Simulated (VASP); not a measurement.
# ScF3 (P4/mmm) in VASP: single point with r2SCAN

Aim: the single point of ScF3 with r2SCAN.

Everything below comes from runs of VASP 6.6.1. Logs are shortened: lines on timing, memory, paths and dates and some standing lists are left out, and cuts for length are marked.

## (1) The cell of the first run

Symmetry: P4/mmm, No. 123, tetragonal system. Conventional cell: a = 4.213 Å, b = 4.213 Å, c = 4.113 Å, α = 90.00°, β = 90.00°, γ = 90.00°. Sc (site symmetry 4/mmm) has 6 F at 2.06 to 2.11 Å within 2.7 Å. Within 2.8 Å of F (site symmetry mmm) lie 2 Sc at 2.11 Å. F (site symmetry 4/mmm) has 2 Sc at 2.06 Å within 2.7 Å.

## (2) Single point, r2SCAN (strain +0.050 along x and y, +0.025 along z)

The input, POSCAR:

```
ScF3
1.0
    4.2130725000      0.0000000000      0.0000000000
    0.0000000000      4.2130725000      0.0000000000
    0.0000000000      0.0000000000      4.1127612500
Sc F
1 3
Direct
    0.0000000000      0.0000000000      0.0000000000
    0.5000000000      0.0000000000      0.0000000000
    0.0000000000      0.5000000000      0.0000000000
    0.0000000000      0.0000000000      0.5000000000
```

The input, INCAR.step1:

```
SYSTEM = ScF3
PREC = Accurate
ENCUT = 520
ISMEAR = 0
SIGMA = 0.05
LREAL = .FALSE.
LASPH = .TRUE.
NELM = 60
NBANDS = 24
GGA = PE
ALGO = Normal
EDIFF = 1E-4
LWAVE = .TRUE.
LCHARG = .FALSE.
```

The input, INCAR.step2:

```
SYSTEM = ScF3
PREC = Accurate
ENCUT = 520
EDIFF = 1E-6
ISMEAR = 0
SIGMA = 0.05
LREAL = .FALSE.
LASPH = .TRUE.
NELM = 60
ALGO = Normal
ISIF = 2
LWAVE = .FALSE.
LCHARG = .FALSE.
METAGGA = R2SCAN
LMIXTAU = .TRUE.
NBANDS = 24
ISTART = 1
```

The input, KPOINTS:

```
Automatic mesh
0
G
  6 6 6
  0 0 0
```

Potentials or basis: VASP PAW PBE potentials, release 64 (Sc_sv, F).

Launch:

```
> cat potpaw_PBE.64/Sc_sv/POTCAR potpaw_PBE.64/F/POTCAR > POTCAR
> cp INCAR.step1 INCAR
> mpirun -np 1 vasp_std > vasp.out
> cp INCAR.step2 INCAR
> mpirun -np 1 vasp_std > vasp.out
```

OUTCAR:

```text
SYSTEM = ScF3
   PREC = Accurate
   ENCUT = 520
   EDIFF = 1E-6
   ISMEAR = 0
   LREAL = .FALSE.
   LASPH = .TRUE.
   NELM = 60
   ISIF = 2
   METAGGA = R2SCAN
   ISTART = 1

 ion  position               nearest neighbor table
   1  0.000  0.000  0.000-   4 2.06   4 2.06   2 2.11   3 2.11   3 2.11   2 2.11
   2  0.500  0.000  0.000-   1 2.11   1 2.11
   3  0.000  0.500  0.000-   1 2.11   1 2.11
   4  0.000  0.000  0.500-   1 2.06   1 2.06

  LATTYP: Found a simple tetragonal cell.
 ALAT       =     4.2130725000
 C/A-ratio  =     0.9761904762

  Lattice vectors:

 A1 = (   4.2130725000,   0.0000000000,   0.0000000000)
 A2 = (   0.0000000000,   4.2130725000,   0.0000000000)
 A3 = (   0.0000000000,   0.0000000000,   4.1127612500)

Analysis of symmetry for initial positions (statically):
=====================================================================
 Subroutine PRICEL returns:
 Original cell was already a primitive cell.

 Routine SETGRP: Setting up the symmetry group for a
 simple tetragonal supercell.

 Subroutine GETGRP returns: Found 16 space group operations
 (whereof 16 operations were pure point group operations)
 out of a pool of 16 trial point group operations.

The static configuration has the point symmetry D_4h.

Analysis of symmetry for dynamics (positions and initial velocities):
=====================================================================
 Subroutine PRICEL returns:
 Original cell was already a primitive cell.

 Routine SETGRP: Setting up the symmetry group for a
 simple tetragonal supercell.

 Subroutine GETGRP returns: Found 16 space group operations
 (whereof 16 operations were pure point group operations)
 out of a pool of 16 trial point group operations.

The dynamic configuration has the point symmetry D_4h.

 Subroutine INISYM returns: Found 16 space group operations
 (whereof 16 operations are pure point group operations),
 and found     1 'primitive' translations

----------------------------------------------------------------------------------------

                                     Primitive cell

  volume of cell :      73.0014

  direct lattice vectors                    reciprocal lattice vectors
     4.213072500  0.000000000  0.000000000     0.237356466  0.000000000  0.000000000
[... 82 lines left out ...]
   ISTART =      1    job   : 0-new  1-cont  2-samecut
   ICHARG =      0    charge: 1-file 2-atom 10-const
   ISPIN  =      1    spin polarized calculation?
   LNONCOLLINEAR =      F non collinear calculations
   LSORBIT =      F    spin-orbit coupling
   LASPH  =      T    aspherical Exc in radial PAW
   ENCUT  =  520.0 eV  38.22 Ry    6.18 a.u.   7.83  7.83  7.65*2*pi/ulx,y,z
   NELM   =     60;   NELMIN=  2; NELMDL=  0     # of ELM steps
   EDIFF  = 0.1E-05   stopping-criterion for ELM
   LREAL  =      F    real-space projection
   EDIFFG = 0.1E-04   stopping-criterion for IOM
   NSW    =      0    number of steps for IOM
   IBRION =     -1    ionic relax: 0-MD 1-quasi-New 2-CG
   NFREE  =      0    steps in history (QN), initial steepest desc. (CG)
   ISIF   =      2    stress and relaxation
   ISYM   =      2    0-nonsym 1-usesym 2-fastsym
   POTIM  = 0.5000    time-step for ionic-motion
   TEBEG  =    0.0;   TEEND  =   0.0 temperature during run
   PSTRESS=    0.0 pullay stress
   NELECT =      32.0000    total number of electrons
   NUPDOWN=      -1.0000    fix difference up-down
   EMIN   =  10.00;   EMAX   =-10.00  energy-range for DOS
   EFERMI =   0.00;   METHOD = LEGACY
   ISMEAR =     0;   SIGMA  =   0.05  broadening in eV -4-tet -1-fermi 0-gaus
   EFERMI_NEDOS =   21; number of points for ismear=-14 and -15
   IALGO  =     38    algorithm
   IMIX   =      4    mixing-type and parameters
     AMIX     =   0.40;   BMIX     =  1.00
     AMIX_MAG =   1.60;   BMIX_MAG =  1.00
  volume/ion in A,a.u.               =      18.25       123.16
  Fermi-wavevector in a.u.,A,eV,Ry     =   1.243601  2.350065 21.041998  1.546543
  Thomas-Fermi vector in A             =   2.377905
   LORBIT       =      0    0 simple, 1 ext, 2 COOP (PROOUT), +10 PAW based schemes
   METAGGA = R2SCAN    functional components
   LHFCALC =     F    Hartree Fock is set to
   AEXX    =    0.0000 exact exchange contribution
   IVDW    =     0    specifies the selected vdW correction
   LEPSILON=     F    determine dielectric tensor
   LRPA    =     F    only Hartree local field effects (RPA)
 non-spin polarized calculation
 Gauss-broadening in eV      SIGMA  =   0.05
  energy-cutoff  :      520.00
  volume of cell :       73.00
 maximum number of plane-waves:      1992
 NGX is ok and might be reduce to    32
   NGX = 15   NGY = 15   NGZ = 15

 number of electron      31.9999983 magnetization

 Free energy of the ion-electron system (eV)
  ---------------------------------------------------
  ext. energy  EPLUGINS =         0.00000000
  ---------------------------------------------------
  free energy    TOTEN  =       -37.44154034 eV

  energy without entropy =      -37.44154034  energy(sigma->0) =      -37.44154034

 E-fermi :  -4.1438     XC(G=0):  -8.0871

 val. band max:       -4.4736341353   @ k =   0.5000   0.5000   0.5000
 cond. band min:       1.8252411594   @ k =   0.0000   0.0000   0.0000
 fundamental gap:      6.2988752947
 Fermi energy:        -4.1438406949

 k-point     1 :       0.0000    0.0000    0.0000
  band No.  band energies     occupation
      1     -53.0089      2.00000
      2     -30.6340      2.00000
      3     -30.5981      2.00000
      4     -30.5981      2.00000
      5     -25.6752      2.00000
      6     -25.2926      2.00000
[... 637 lines left out ...]
     23       7.9838      0.00000
     24       9.8855      0.00000

 [... further k-points ...]
[... 5 lines left out ...]
  --------------------------------------------------------------------------------------
  -------------------------------------------------------------------------------------
  Total       -4.2024730     -4.2024730     -2.3193793      0.0000000      0.0000000      0.0000000
  in kB      -92.2325353    -92.2325353    -50.9038927      0.0000000      0.0000000      0.0000000
  external PRESSURE =     -78.4563211 kB  Pullay stress =       0.0000000 kB

 VOLUME and BASIS-vectors are now :
 -----------------------------------------------------------------------------
  energy-cutoff  :      520.00
  volume of cell :       73.00
      direct lattice vectors                 reciprocal lattice vectors
     4.213072500  0.000000000  0.000000000     0.237356466  0.000000000  0.000000000
     0.000000000  4.213072500  0.000000000     0.000000000  0.237356466  0.000000000
     0.000000000  0.000000000  4.112761250     0.000000000  0.000000000  0.243145648

 POSITION                                       TOTAL-FORCE (eV/Angst)
 -----------------------------------------------------------------------------------
      0.00000      0.00000      0.00000         0.000000      0.000000      0.000000
      2.10654      0.00000      0.00000         0.000000      0.000000      0.000000
      0.00000      2.10654      0.00000         0.000000      0.000000      0.000000
      0.00000      0.00000      2.05638         0.000000      0.000000      0.000000
 -----------------------------------------------------------------------------------
    total drift:                                0.000000      0.000000     -0.000000

  FREE ENERGIE OF THE ION-ELECTRON SYSTEM (eV)
  ---------------------------------------------------
  free  energy   TOTEN  =       -37.4415403350 eV

  energy  without entropy=      -37.4415403350  energy(sigma->0) =      -37.44154034
```

OSZICAR.step1:

```text
N       E                     dE             d eps       ncg     rms          rms(c)
DAV:   1     0.393366195722E+03    0.39337E+03   -0.15155E+04  1920   0.133E+03
DAV:   2     0.135144182274E+01   -0.39201E+03   -0.37357E+03  2520   0.411E+02
DAV:   3    -0.316181097803E+02   -0.32970E+02   -0.32609E+02  2680   0.142E+02
DAV:   4    -0.325466125500E+02   -0.92850E+00   -0.92813E+00  2160   0.239E+01
DAV:   5    -0.325787515468E+02   -0.32139E-01   -0.32137E-01  2776   0.441E+00    0.142E+01
DAV:   6    -0.275903793116E+02    0.49884E+01   -0.13948E+01  2880   0.471E+01    0.564E+00
DAV:   7    -0.274828578383E+02    0.10752E+00   -0.91100E-01  2424   0.737E+00    0.329E+00
DAV:   8    -0.274402148797E+02    0.42643E-01   -0.33823E-01  2840   0.582E+00    0.779E-01
DAV:   9    -0.274448984220E+02   -0.46835E-02   -0.19038E-01  2544   0.299E+00    0.101E+00
DAV:  10    -0.274322410659E+02    0.12657E-01   -0.43572E-02  2584   0.195E+00    0.212E-01
DAV:  11    -0.274321984653E+02    0.42601E-04   -0.24479E-03  2680   0.606E-01    0.583E-02
DAV:  12    -0.274321287291E+02    0.69736E-04   -0.93445E-05  1528   0.165E-01
   1 F= -.27432129E+02 E0= -.27432129E+02  d E =-.352502E-18
```

Run time: 6 min. Hardware: 1 thread of Oxide Virtual Turin-like, shared host; peak memory 0.19 GiB.

What came out:

| Item | Value |
| --- | --- |
| Free energy | -37.4415 eV |
| Pressure | -7.8 GPa |
| Band gap on the k mesh | 6.30 eV, indirect (least direct gap 6.75 eV) |

Stress tensor (GPa, compression positive):
```
-9.22  0.00  0.00
 0.00 -9.22  0.00
 0.00  0.00 -5.09
```

Caveat: the cell differs from its parent crystal (strain +0.050 along x and y, +0.025 along z); the PAW data sets were made with another functional, which shifts forces and pressure a little.
